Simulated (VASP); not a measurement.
# Sn8HO16 (a cell with a defect) in VASP: notebook, part 2 of 2

VASP 6.6.1. The steps go on from the part before.

### Step 3. Single point, HSE06

Contents of POSCAR:

```
Sn8HO16
1.0
    4.8269178400      4.8269178400      0.0000000000
   -4.8269178400      4.8269178400      0.0000000000
    0.0000000000      0.0000000000      6.4765704700
Sn O H
8 16 1
Direct
   -0.0067606390      0.0024720460     -0.0006211990
    0.5008873730      0.5085000530     -0.0089568330
    0.0039643090      0.5084313140      0.2502677540
    0.4904688150     -0.0216705890      0.2502676760
   -0.0067606270      0.0024697150      0.5011583980
    0.5008878680      0.5085051060      0.5094960110
    0.0008974050      0.5015069480      0.7502683120
    0.4939529690      0.0064338940      0.7502682160
    0.3025384700      0.0094444730      0.0035741500
    0.8073002690      0.5080989660      0.0006862210
    0.0052701910      0.8128403370      0.2502671200
    0.5419307210      0.2995981230      0.2502684680
    0.1961623800      0.4935254580      0.0022766460
    0.6842421670     -0.0071526740      0.0015870520
   -0.0293820170      0.1986669750      0.2502687100
    0.4901481930      0.6785817900      0.2502676030
    0.3025386290      0.0094414310      0.4969627550
    0.8072996830      0.5081006260      0.4998502300
    0.0032372780      0.8085783220      0.7502693110
    0.5026595630      0.3137083480      0.7502674660
    0.1961620760      0.4935304020      0.4982605100
    0.6842414920     -0.0071559820      0.4989487390
   -0.0078936460      0.1943131060      0.7502684240
    0.4912887790      0.7005984050      0.7502709700
    0.6735093120      0.2821732250      0.2502696160
```

Contents of INCAR.step1:

```
  ALGO = Normal
  EDIFF = 1E-5
  ENCUT = 520
  GGA = PE
  ISIF = 2
  ISMEAR = -1
  LASPH = T
  LREAL = Auto
  LUSENCCL = F
  LWAVE = T
  NBANDS = 122
  NELECT = 208.0
  NELM = 100
  PREC = Accurate
  SIGMA = 0.01
```

Contents of INCAR.step2:

```
  ALGO = Normal
  EDIFF = 1E-7
  ENCUT = 520
  GGA = PE
  HFSCREEN = 0.2079
  ISIF = 2
  ISMEAR = -1
  ISTART = 1
  LASPH = T
  LCHARG = T
  LELF = T
  LHFCALC = T
  LREAL = Auto
  LUSENCCL = F
  LVHAR = T
  LWAVE = F
  NBANDS = 122
  NELECT = 208.0
  NELM = 100
  PREC = Accurate
  PRECFOCK = Fast
  SIGMA = 0.01
```

Contents of KPOINTS:

```
k-points
0
Gamma
  1 1 1
```

Potentials or basis: VASP PAW PBE potentials, release 64 (Sn_d, O, H).

Command:

```sh
cat potpaw_PBE.64/Sn_d/POTCAR potpaw_PBE.64/O/POTCAR potpaw_PBE.64/H/POTCAR > POTCAR
cp INCAR.step1 INCAR
mpirun -np 1 vasp_gam > vasp.out
cp INCAR.step2 INCAR
mpirun -np 1 vasp_gam > vasp.out
```

OUTCAR:

```text
EDIFF = 1E-7
   ENCUT = 520
   GGA = PE
   HFSCREEN = 0.2079
   ISIF = 2
   ISMEAR = -1
   ISTART = 1
   LASPH = T
   LHFCALC = T
   LREAL = Auto
   NELECT = 208.0
   NELM = 100
   PREC = Accurate
   PRECFOCK = Fast

 ion  position               nearest neighbor table
   1  0.993  0.002  0.999-  23 2.08  11 2.08  19 2.09  14 2.11  15 2.11   9 2.11   5 3.23   5 3.25
                             3 3.74
   2  0.501  0.509  0.991-  24 2.04  16 2.04  20 2.05  13 2.08  10 2.09  12 2.22   6 3.12   6 3.36
                             4 3.62   8 3.74   7 3.75   7 3.75
   3  0.004  0.508  0.250-  13 2.08  21 2.08  11 2.08  10 2.10  18 2.10  15 2.13   7 3.24   7 3.24
                             5 3.74   1 3.74
   4  0.490  0.978  0.250-  16 2.05   9 2.06  17 2.06  22 2.09  14 2.09  12 2.22   8 3.24   8 3.24
                             6 3.62   2 3.62
   5  0.993  0.002  0.501-  23 2.08  11 2.08  19 2.09  22 2.11  15 2.11  17 2.11   1 3.23   1 3.25
                             3 3.74
   6  0.501  0.509  0.509-  24 2.04  16 2.04  20 2.05  21 2.08  18 2.09  12 2.22   2 3.12   2 3.36
                             4 3.62   8 3.74   7 3.75   7 3.75
   7  0.001  0.502  0.750-  10 2.09  18 2.09  19 2.10  23 2.10  21 2.11  13 2.11   3 3.24   3 3.24
                             6 3.75   2 3.75   6 3.75   2 3.75
   8  0.494  0.006  0.750-  14 2.08  22 2.08  24 2.09  17 2.10   9 2.10  20 2.10   4 3.24   4 3.24
                             6 3.74   2 3.74
   9  0.303  0.009  0.004-   4 2.06   8 2.10   1 2.11
  10  0.807  0.508  0.001-   7 2.09   2 2.09   3 2.10
  11  0.005  0.813  0.250-   3 2.08   1 2.08   5 2.08
  12  0.542  0.300  0.250-  25 0.91   2 2.22   6 2.22   4 2.22
  13  0.196  0.494  0.002-   3 2.08   2 2.08   7 2.11
  14  0.684  0.993  0.002-   8 2.08   4 2.09   1 2.11
  15  0.971  0.199  0.250-   1 2.11   5 2.11   3 2.13
  16  0.490  0.679  0.250-   2 2.04   6 2.04   4 2.05
  17  0.303  0.009  0.497-   4 2.06   8 2.10   5 2.11
  18  0.807  0.508  0.500-   7 2.09   6 2.09   3 2.10
  19  0.003  0.809  0.750-   5 2.09   1 2.09   7 2.10
  20  0.503  0.314  0.750-   2 2.05   6 2.05   8 2.10
  21  0.196  0.494  0.498-   3 2.08   6 2.08   7 2.11
  22  0.684  0.993  0.499-   8 2.08   4 2.09   5 2.11
  23  0.992  0.194  0.750-   1 2.08   5 2.08   7 2.10
  24  0.491  0.701  0.750-   6 2.04   2 2.04   8 2.09
  25  0.674  0.282  0.250-  12 0.91
[... 197 lines left out ...]
   IVDW    =     0    specifies the selected vdW correction
   LEPSILON=     F    determine dielectric tensor
   LRPA    =     F    only Hartree local field effects (RPA)
 non-spin polarized calculation
  energy-cutoff  :      520.00
  volume of cell :      301.80
 maximum number of plane-waves:      4057
 NGX is ok and might be reduce to    50
  NGX = 28; NGY = 28; NGZ = 28

 number of electron     208.0000018 magnetization

 Free energy of the ion-electron system (eV)
  ---------------------------------------------------
  ext. energy  EPLUGINS =         0.00000000
  ---------------------------------------------------
  free energy    TOTEN  =      -199.07110391 eV

  energy without entropy =     -199.07110391  energy(sigma->0) =     -199.07110391

 E-fermi :   4.5835     XC(G=0):  -8.9752

 val. band max:        4.2561494050   @ k =   0.0000   0.0000   0.0000
 cond. band min:       6.8141398628   @ k =   0.0000   0.0000   0.0000
 fundamental gap:      2.5579904578
 Fermi energy:         4.5835160744

 k-point     1 :       0.0000    0.0000    0.0000
  band No.  band energies     occupation
      1     -18.5569      2.00000
      2     -18.3765      2.00000
      3     -17.9009      2.00000
      4     -17.8884      2.00000
      5     -17.8177      2.00000
      6     -17.7787      2.00000
[... 108 lines left out ...]
    115      13.2957      0.00000
    116      13.3978      0.00000
 [bands above 116 left out]

------------------------ aborting loop because EDIFF is reached ----------------------------------------

  FORCE on cell =-STRESS in cart. coord.  units (eV):
  Direction    XX          YY          ZZ          XY          YZ          ZX
  --------------------------------------------------------------------------------------
  -------------------------------------------------------------------------------------
  Total      -24.0365267    -21.5510525    -30.9359716     -2.2483270      0.0000000      0.0000000
  in kB     -127.6049114   -114.4100467   -164.2326266    -11.9358994      0.0000000      0.0000000
  external PRESSURE =    -135.4158616 kB  Pullay stress =       0.0000000 kB

 VOLUME and BASIS-vectors are now :
 -----------------------------------------------------------------------------
  energy-cutoff  :      520.00
  volume of cell :      301.80
      direct lattice vectors                 reciprocal lattice vectors
     4.826917840  4.826917840  0.000000000     0.103585770  0.103585770 -0.000000000
    -4.826917840  4.826917840  0.000000000    -0.103585770  0.103585770  0.000000000
     0.000000000  0.000000000  6.476570470     0.000000000 -0.000000000  0.154402705

 POSITION                                       TOTAL-FORCE (eV/Angst)
 -----------------------------------------------------------------------------------
      4.78235      4.80622      6.47255        -0.040181      0.026892      0.048634
     -0.03675      4.87223      6.41856        -0.049924      0.026507     -0.042801
     -2.43502      2.47329      1.62088         0.025687     -0.084197     -0.000000
     -2.35486      7.08977      1.62088         0.032685     -0.080100     -0.000000
      4.78236      4.80621      3.24579        -0.040181      0.026892     -0.048634
     -0.03677      4.87226      3.29979        -0.049924      0.026507      0.042801
[... 17 lines left out ...]
     -1.01032      5.75314      4.85918        -0.036416      0.029356     -0.000000
      1.88895      4.61300      1.62089         3.618674      2.870846     -0.000000
 -----------------------------------------------------------------------------------
    total drift:                               -0.001656      0.003943      0.000537

  FREE ENERGIE OF THE ION-ELECTRON SYSTEM (eV)
  ---------------------------------------------------
  free  energy   TOTEN  =      -199.0711039132 eV

  energy  without entropy=     -199.0711039132  energy(sigma->0) =     -199.07110391
```

OUTCAR.step1:

```text
EDIFF = 1E-5
   ENCUT = 520
   GGA = PE
   ISIF = 2
[... 402 lines left out ...]
      4.78236      4.80621      3.24579        -0.033418      0.024963     -0.038536
     -0.03677      4.87226      3.29979         0.003561     -0.018539     -0.049449
[... 17 lines left out ...]
     -1.01032      5.75314      4.85918        -0.213862      0.105050      0.000000
      1.88895      4.61300      1.62089         3.945637      3.129620      0.000000
 -----------------------------------------------------------------------------------
    total drift:                                0.008352     -0.002060      0.147094

  FREE ENERGIE OF THE ION-ELECTRON SYSTEM (eV)
  ---------------------------------------------------
  free  energy   TOTEN  =      -156.7719713547 eV

  energy  without entropy=     -156.7719713547  energy(sigma->0) =     -156.77197135
```

OSZICAR.step1:

```text
N       E                     dE             d eps       ncg     rms          rms(c)
DAV:   1     0.485263147723E+04    0.48526E+04   -0.92970E+04   308   0.320E+03
DAV:   2     0.126815259946E+04   -0.35845E+04   -0.33823E+04   252   0.995E+02
DAV:   3    -0.911154013996E+01   -0.12773E+04   -0.11959E+04   292   0.368E+02
DAV:   4    -0.174860048462E+03   -0.16575E+03   -0.16180E+03   296   0.148E+02
DAV:   5    -0.181610148577E+03   -0.67501E+01   -0.66737E+01   288   0.309E+01    0.312E+01
DAV:   6    -0.156289999752E+03    0.25320E+02   -0.10232E+02   368   0.685E+01    0.113E+01
DAV:   7    -0.156865736887E+03   -0.57574E+00   -0.98043E+00   272   0.958E+00    0.669E+00
DAV:   8    -0.156825079772E+03    0.40657E-01   -0.13885E+00   320   0.605E+00    0.159E+00
DAV:   9    -0.156765593466E+03    0.59486E-01   -0.36733E-01   352   0.413E+00    0.327E-01
DAV:  10    -0.156770957335E+03   -0.53639E-02   -0.37043E-02   296   0.829E-01    0.238E-01
DAV:  11    -0.156771789809E+03   -0.83247E-03   -0.19632E-03   336   0.268E-01    0.131E-01
DAV:  12    -0.156771956152E+03   -0.16634E-03   -0.16512E-03   360   0.209E-01    0.343E-02
DAV:  13    -0.156771965666E+03   -0.95137E-05   -0.16473E-04   312   0.654E-02    0.122E-02
DAV:  14    -0.156771971355E+03   -0.56888E-05   -0.45276E-05   248   0.270E-02
   1 F= -.15677197E+03 E0= -.15677197E+03  d E =-.255823E-12
```

It took 4.2 min on 1 × NVIDIA H100 80GB with 1 thread of AMD EPYC 7R13 (Zen 3), shared host; peak memory 1.4 GiB.

What came out:

- Free energy: -199.0711 eV
- Largest force: 4.619 eV/Å

Forces in eV/Å, atoms in the order of the input:
```
Sn  -0.040  0.027  0.049
Sn  -0.050  0.027 -0.043
Sn   0.026 -0.084  0.000
Sn   0.033 -0.080  0.000
Sn  -0.040  0.027 -0.049
Sn  -0.050  0.027  0.043
Sn   0.005 -0.004  0.000
Sn   0.006 -0.015  0.000
O   -0.012  0.002 -0.001
O   -0.027 -0.033  0.014
O    0.027 -0.021  0.000
O   -3.621 -2.790  0.000
O    0.030  0.022  0.000
O   -0.007  0.008  0.014
O    0.079  0.050  0.000
O    0.044 -0.040  0.000
O   -0.012  0.002  0.001
O   -0.027 -0.033 -0.014
O    0.023 -0.015  0.000
O    0.028 -0.026  0.000
O    0.030  0.022  0.000
O   -0.007  0.008 -0.014
O   -0.019  0.019  0.000
O   -0.036  0.029  0.000
H    3.619  2.871  0.000
```

Caveat: the k points lie up to 0.97 Å⁻¹ apart; the cell carries a net charge on a neutralising background, which shifts energy and pressure; the cell is charged against a uniform background, so pressure and absolute levels hang on convention; the PAW data sets were made with another functional, which shifts forces and pressure a little; spin-orbit coupling is left out, which moves the levels of the heavy elements.

### Step 4. Single point, HSE06

POSCAR: that of step 3 with these lines changed.

```diff
@@ -19,3 +19,3 @@
     0.0052701910      0.8128403370      0.2502671200
-    0.5419307210      0.2995981230      0.2502684680
+    0.5393390330      0.2999184640      0.2502684680
     0.1961623800      0.4935254580      0.0022766460
@@ -32,2 +32,2 @@
     0.4912887790      0.7005984050      0.7502709700
-    0.6735093120      0.2821732250      0.2502696160
+    0.7145787300      0.2779771750      0.2502696160
```

Contents of INCAR.step1:

```
SYSTEM = Sn8HO16
PREC = Accurate
ENCUT = 520
EDIFF = 1E-5
ISMEAR = -1
SIGMA = 0.01
LREAL = Auto
LASPH = .True.
NELM = 100
ALGO = Normal
ISIF = 2
LWAVE = .True.
NBANDS = 122
GGA = PE
NELECT = 208.0
LUSENCCL = .False.
```

Contents of INCAR.step2:

```
SYSTEM = Sn8HO16
PREC = Accurate
ENCUT = 520
EDIFF = 1E-6
ISMEAR = -1
SIGMA = 0.01
LREAL = Auto
LASPH = .True.
NELM = 100
ALGO = Normal
ISIF = 2
LWAVE = .False.
LCHARG = .True.
GGA = PE
LHFCALC = .True.
HFSCREEN = 0.2079
PRECFOCK = Fast
LELF = .True.
LVHAR = .True.
NBANDS = 122
ISTART = 1
NELECT = 208.0
LUSENCCL = .False.
```

Contents of KPOINTS:

```
Automatic mesh
0
Gamma
  1 1 1
  0 0 0
```

Command:

```sh
cat potpaw_PBE.64/Sn_d/POTCAR potpaw_PBE.64/O/POTCAR potpaw_PBE.64/H/POTCAR > POTCAR
cp INCAR.step1 INCAR
mpirun -np 1 vasp_gam > vasp.out
cp INCAR.step2 INCAR
mpirun -np 1 vasp_gam > vasp.out
```

Run time: 3.4 min. Hardware: 1 × NVIDIA H100 80GB with 1 thread of AMD EPYC 7R13 (Zen 3), shared host; peak memory 1.4 GiB.

Results (log left out):

| Property | Result |
| --- | --- |
| Free energy | -198.6724 eV |
| Largest force | 3.946 eV/Å |

Forces in eV/Å, atoms in the order of the input:
```
Sn   0.150 -0.140 -0.239
Sn   0.215 -0.149  0.306
Sn  -0.128  0.371  0.000
Sn  -0.159  0.299  0.000
Sn   0.150 -0.140  0.239
Sn   0.215 -0.149 -0.306
Sn  -0.007  0.057  0.000
Sn  -0.032  0.047  0.000
O   -0.084 -0.086 -0.002
O    0.070  0.049  0.011
O   -0.090  0.085  0.000
O    3.073  2.476  0.000
O   -0.051 -0.070  0.010
O    0.092  0.061 -0.018
O   -0.590 -0.229  0.000
O   -0.112  0.096  0.000
O   -0.084 -0.086  0.002
O    0.070  0.049 -0.011
O    0.003 -0.003  0.000
O    0.042 -0.039  0.000
O   -0.051 -0.070 -0.010
O    0.092  0.061  0.018
O   -0.003 -0.004  0.000
O   -0.056  0.050  0.000
H   -2.724 -2.534  0.000
```

Levels at points of the mesh, in eV from the Fermi level:
```csv
k point,band 101,band 102,band 103,band 104,band 105,band 106,band 107,band 108
"(0.00, 0.00, 0.00)",-0.93,-0.87,-0.80,-0.27,2.31,5.96,6.10,6.17
```

Caveat: the k points lie up to 0.97 Å⁻¹ apart; the cell carries a net charge on a neutralising background, which shifts energy and pressure; the cell is charged against a uniform background, so pressure and absolute levels hang on convention; the PAW data sets were made with another functional, which shifts forces and pressure a little; spin-orbit coupling is left out, which moves the levels of the heavy elements.
